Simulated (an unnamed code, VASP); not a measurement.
# Cross-check of AlP between VASP and the unnamed code

Aim: how closely do two programs agree when they are given the same cell, functional and k mesh? The cell is taken from a series of runs on this material, whose earlier steps may have relaxed, scaled, displaced or heated it; both programs get it as it stands.

Method: plane waves, with VASP 6.6.1 beside it; LDA, in the unnamed code.

### Step 1. Starting point

The structure is tetragonal, space group I-4m2 (No. 119). Conventional cell: a = 3.689 Å, b = 3.689 Å, c = 5.649 Å, α = 90.00°, β = 90.00°, γ = 90.00°. Nearest to Al lie 4 P at 2.32 Å. Nearest to P lie 4 Al at 2.32 Å. Farther neighbours are not listed.

### Step 2. The unnamed code: zone-centre phonons, LDA, pair 1

The unnamed code runs on its PAW soft_1 files.

Second derivatives magnify differences that forces hide, and they need a tight electronic threshold.

File input.yaml:

```yaml
crystal:
  lattice:
    - [0.0, 2.608271051, 2.824438059]
    - [2.608271051, 0.0, 2.824438059]
    - [2.608271051, 2.608271051, 0.0]
  atoms:
    - { symbol: Al, position: [0.0, 0.0, 0.0] }
    - { symbol: P, position: [0.75, 0.75, 0.75] }
kpoints:
  mp_grid: { grid: [12, 12, 12] }
hamiltonian:
  xc: lda
  pseudopotentials: { kind: paw, paw: { folder: soft_1 }, xc_functional: pbe }
scf:
  occupations: { method: fixed }
output:
  eigenvalues: true
phonons:
  method: dfpt
  dielectric: true
  rigid_motions: translations
```

The run is started by

```
$ dft run input.yaml --threads 4 --pin off --max-ram 10240MiB --backend cpu --events-out ev --progress --plain --runs-dir out
```

Numbers of over 12 decimals in the logs are rounded to 6 here.

The program printed:

```text
Engine: dft, x86_64-unknown-linux-gnu
Pseudopotentials: kind: paw
Pseudopotential: Al, paw, valence charge 3, recommended cutoff 420 eV (normal), soft_1/Al.paw
Pseudopotential: P, paw, valence charge 5, recommended cutoff 420 eV (normal), soft_1/P.paw
Functional definition: SPW92
  exchange = slater_x
  correlation = pw_c
Crystal: 2 atoms, lattice volume = 38.430 Å³
Basis set: ecut = 420 eV, 773 PW (Γ), exchange–correlation on 54×54×54 points (8 copies of the dense FFT grid, shifted against one another)
Bands: 8, of which v1, the nominal top of the filled ones, is band 4 counted from 1 (3 counted from 0)
Symmetry: 8 space group operations
k-points: 868 of 1728 (irreducible under 1 space group operation, time reversal used)
Non-local potential: Al, projectors of the file, l = 0: 2, l = 1: 2, l = 2: 1
Non-local potential: P, projectors of the file, l = 0: 2, l = 1: 2, l = 2: 1
PAW form: soft (Blöchl's): semilocal exchange-correlation on the pseudo side does not see the compensation charge
PAW frozen core: Al, regenerated for the run's functional, and the local potential with it (the file was generated under x = pbe(κ = 0.804, μ = 0.219515), c = pbe(β = 0.066725))
PAW frozen core: P, regenerated for the run's functional, and the local potential with it (the file was generated under x = pbe(κ = 0.804, μ = 0.219515), c = pbe(β = 0.066725))
PAW one-centre angular grid: Al, 110 points (default); XC on 64 Gauss nodes
PAW one-centre angular grid: P, 110 points (default); XC on 64 Gauss nodes
Initial density: superposition of atomic densities (chi_scale 0.1, normalization cell, long waves kept (reshape's long-wave potential 0.00 eV rms))
Initial wavefunctions: pseudopotential atomic-orbital guess
Functional: x = slater, c = lda
SCF iter   1: F=—  HF=-1240.399778 eV  |F-HF|=—  |Δ(HF+E_count)|=         —  Δρ=4.75e-2  dr2=1.12e0  ethr=3.10e-3  ⟨swp⟩=5.4  Hψ=51453  notcnv=0  defer=1713
preconditioner: auto → none  [insulator: Δε(μ)=1.798 eV  Ē_g=10.436 eV  n_scr=8 (ndim 8)  ℏωp=16.9 eV  f_vac=0.000  ε∞_Penn≈3.6]
SCF iter   2: F=—  HF=-1240.018909 eV  |F-HF|=—  |Δ(HF+E_count)|=   3.81e-1  Δρ=1.85e-2  dr2=9.10e-2  ethr=3.10e-3  ⟨swp⟩=3.4  Hψ=20326  notcnv=0  defer=1695
SCF iter   3: F=—  HF=-1239.988161 eV  |F-HF|=—  |Δ(HF+E_count)|=   3.07e-2  Δρ=5.90e-3  dr2=1.02e-2  ethr=1.14e-3  ⟨swp⟩=2.0  Hψ=8430  notcnv=0  defer=1735
SCF iter   4: F=—  HF=-1239.984780 eV  |F-HF|=—  |Δ(HF+E_count)|=   3.38e-3  Δρ=5.58e-4  dr2=1.16e-4  ethr=1.28e-4  ⟨swp⟩=2.9  Hψ=10856  notcnv=0  defer=1728
SCF iter   5: F=—  HF=-1239.984744 eV  |F-HF|=—  |Δ(HF+E_count)|=   3.57e-5  Δρ=4.90e-5  dr2=1.23e-6  ethr=1.45e-6  ⟨swp⟩=2.6  Hψ=11814  notcnv=0  defer=1721
SCF iter   6: F=—  HF=-1239.984744 eV  |F-HF|=—  |Δ(HF+E_count)|=   2.45e-7  Δρ=1.65e-5  dr2=7.97e-8  ethr=1.54e-8  ⟨swp⟩=2.3  Hψ=10828  notcnv=0  defer=1259
SCF iter   7: F=—  HF=-1239.984744 eV  |F-HF|=—  |Δ(HF+E_count)|=   2.52e-8  Δρ=2.05e-6  dr2=1.13e-9  ethr=9.96e-10  ⟨swp⟩=2.4  Hψ=10201  notcnv=0  defer=1259
SCF iter   8: F=-1239.984744 eV  HF=-1239.984744 eV  |F-HF|=2.96e-12  |Δ(HF+E_count)|=  2.53e-10  Δρ=1.10e-7  dr2=5.51e-12  ethr=1.25e-12  ⟨swp⟩=10.4  Hψ=59591  notcnv=0
SCF 1 converged in 8 iterations: F = -1239.984744 eV  dr2 = 5.51e-12
  greatest PAW one-centre occupation: 0.772 electrons in one spin orbital (limit 2), on the P atom at site 1 (counted from 0), in its partial waves of l = 0
NSCF: frozen V_eff on 3 k-points
DFPT response loops at Γ: preconditioner auto → none (the input reference at scf.mixing.eps_inf says where Resta's filter doesn't serve); β = 0.50; Broyden in place of MSR1
── the response to a field inside a basis, on 12×12×12 k-points: an SCF that follows is theirs, and a resumed run solves both again ──
Bands: 5, of which v1, the nominal top of the filled ones, is band 4 counted from 1 (3 counted from 0)
k-points: 468 of 1728 (irreducible under 2 space group operations, time reversal used)
Initial density: handed on by an earlier stage of this run
Initial wavefunctions: pseudopotential atomic-orbital guess (no wavefunctions were taken with the density)
Eigensolver: Dense (468 Hₖ)
SCF iter   1: F=—  HF=-1239.984459 eV  |F-HF|=—  |Δ(HF+E_count)|=         —  Δρ=4.46e-5  dr2=9.64e-8  ethr=1.00e-1
preconditioner: auto → none  [insulator: Δε(μ)=1.144 eV  Ē_g=7.874 eV  n_scr=8 (ndim 8)  ℏωp=16.9 eV  f_vac=0.000  ε∞_Penn≈5.6]
SCF iter   2: F=-1239.984459 eV  HF=-1239.984459 eV  |F-HF|=4.21e-8  |Δ(HF+E_count)|=   1.24e-7  Δρ=2.25e-5  dr2=2.44e-8  ethr=1.20e-9
SCF 1 converged in 2 iterations: F = -1239.984459 eV  dr2 = 2.44e-8
DFPT response loops at Γ: mixed as the last ones told, above
SCF converged after 8 iterations
Free energy (F): -1239.984744 eV
Harris-Foulkes:  -1239.984744 eV  (|F-HF|=2.96e-12)
Internal energy: -1239.984744 eV  (E = F + TS)
E sigma→0 (E₀):  -1239.984744 eV
Fermi energy:    5.580015 eV
--- Per-component energies (eV) ---
  E_band       = 6.667942
  E_kinetic    = 93.925613
  E_local      = -75.326272  (includes V_loc(G=0)·N_el)
  E_nonlocal   = 45.017848
  E_hartree    = 23.725626
  E_xc         = -110.634992
  E_vxc        = -92.048632  (∫ρ·V_xc dr)
  E_paw        = -974.808835  (= ΣΔE_a)
  E_vpaw       = -12.351882  (= ΣTr[D̂ρ^β])
  E_aug_tail   = -0.000003  (compensation charges beyond the density's cutoff)
  E_ewald      = -242.056797
  E_core_change = 0.173068  (= ΣΔE_core)
  E_smearing   = -0.000000  (= −TS)
  E_closure    = 0.000000  (closes the sum)
  Σ components = -1239.984744   (vs F -1239.984744, Δ=0.00e0)
--- Band table (eV; the first three rows and the last of 868) ---
  k-point 0: bands = ["-6.4151", "5.1363", "5.5800", "5.5800", "8.9598", "9.9840", "9.9840", "10.0608"]
  k-point 1: bands = ["-6.3322", "4.7138", "5.2553", "5.5242", "9.2660", "10.0518", "10.1323", "10.3091"]
  k-point 2: bands = ["-6.0891", "3.4768", "4.9694", "5.3886", "9.0966", "10.3986", "10.4842", "11.2688"]
  k-point 867: bands = ["-4.5691", "-0.4058", "4.2672", "4.9958", "8.0714", "10.0640", "10.5593", "13.7141"]
--- Phonons (Γ-DFPT): 4 representative perturbations + reference, on 868 of 1728 k-points (Σ response iterations 12) ---
  k mesh reduced under 1 symmetry operation, with k and −k counted as one. Each operation leaves every solved perturbation unchanged. A smaller set is not considered because the run solves the response to a homogeneous field
  ASR residual: 5.476e-5 → 0.000e0 eV/Å²; symmetrization residual: 5.745e-7 eV/Å²
  ASR residual per site (eV/Å²): 2.00e-5 5.48e-5
  Γ frequencies (cm⁻¹): 0.00 0.00 0.00 453.51 453.51 470.42
  ε∞ (high-frequency dielectric tensor):
        8.258409     0.000000     0.000000
        0.000000     8.258409     0.000000
        0.000000     0.000000     8.703816
  ε⁰ (static dielectric tensor: ions relaxed, cell fixed):
       10.189781     0.000000     0.000000
        0.000000    10.189781     0.000000
        0.000000     0.000000    11.034301
  ε⁰ − ε∞ (ionic part):
        1.931372    -0.000000    -0.000000
       -0.000000     1.931372     0.000000
       -0.000000     0.000000     2.330485
  softest optical mode at Γ: 453.51 cm⁻¹; the repairs (sum rule, projections) moved no ω² at Γ by more than (0.72 cm⁻¹)²
  Born effective charges Z* (e; rows j = field, columns β = displacement):
    site 0:
         2.11508    0.00000   -0.00000
         0.00000    2.11508    0.00000
        -0.00000    0.00000    2.40997
    site 1:
        -2.11508    0.00000    0.00000
         0.00000   -2.11508   -0.00000
         0.00000   -0.00000   -2.40997
  Z* charge neutrality: 8.252e-4 e pre-enforcement
  solved inside a basis spanned on kpoints, on 12×12×12 k-points, its susceptibility summed on 16×16×16: ε∞ is read to err by 2.5e-2, Z* by 8.7e-3 e (field_mesh: kpoints solves on kpoints); Z* is corrected for what the basis lacks
  optical modes at Γ without the LO–TO term, one row a degenerate level:
      ω (cm⁻¹)  modes    IR ((D/Å)²/amu)
        453.51      2            14.3146
        470.42      1             9.2922
  optical modes at Γ + LO–TO along q̂ = [1.0000, 0.0000, 0.0000]:
      ω (cm⁻¹)  modes    IR ((D/Å)²/amu)
        453.51      1             7.1573
        470.42      1             9.2922
        503.76      1             7.1573
  optical modes at Γ + LO–TO along q̂ = [0.0000, 1.0000, 0.0000]:
      ω (cm⁻¹)  modes    IR ((D/Å)²/amu)
        453.51      1             7.1573
        470.42      1             9.2922
        503.76      1             7.1573
  optical modes at Γ + LO–TO along q̂ = [0.0000, 0.0000, 1.0000]:
      ω (cm⁻¹)  modes    IR ((D/Å)²/amu)
        453.51      2            14.3146
        529.66      1             9.2922
```

It took 36 s on 4 threads of Intel Xeon Platinum 8488C (Sapphire Rapids), shared host; peak memory 1.1 GiB.

[end of part 1 of 3]

[Lines on the potential files, build, host, timing and source positions are cut from VASP's logs without a mark.]

[Logs are printed without paths, hosts, clocks, repeated set-up lines and the standing remarks that a program may print on its own settings, such as how far it seeks lower states.]

[Hosts, paths, dates, database ids (printed as entryN), source tags and the programs' standing remarks are cut or masked in the printed files.]

[VASP runs that did not converge can be left out without a line of their own.]
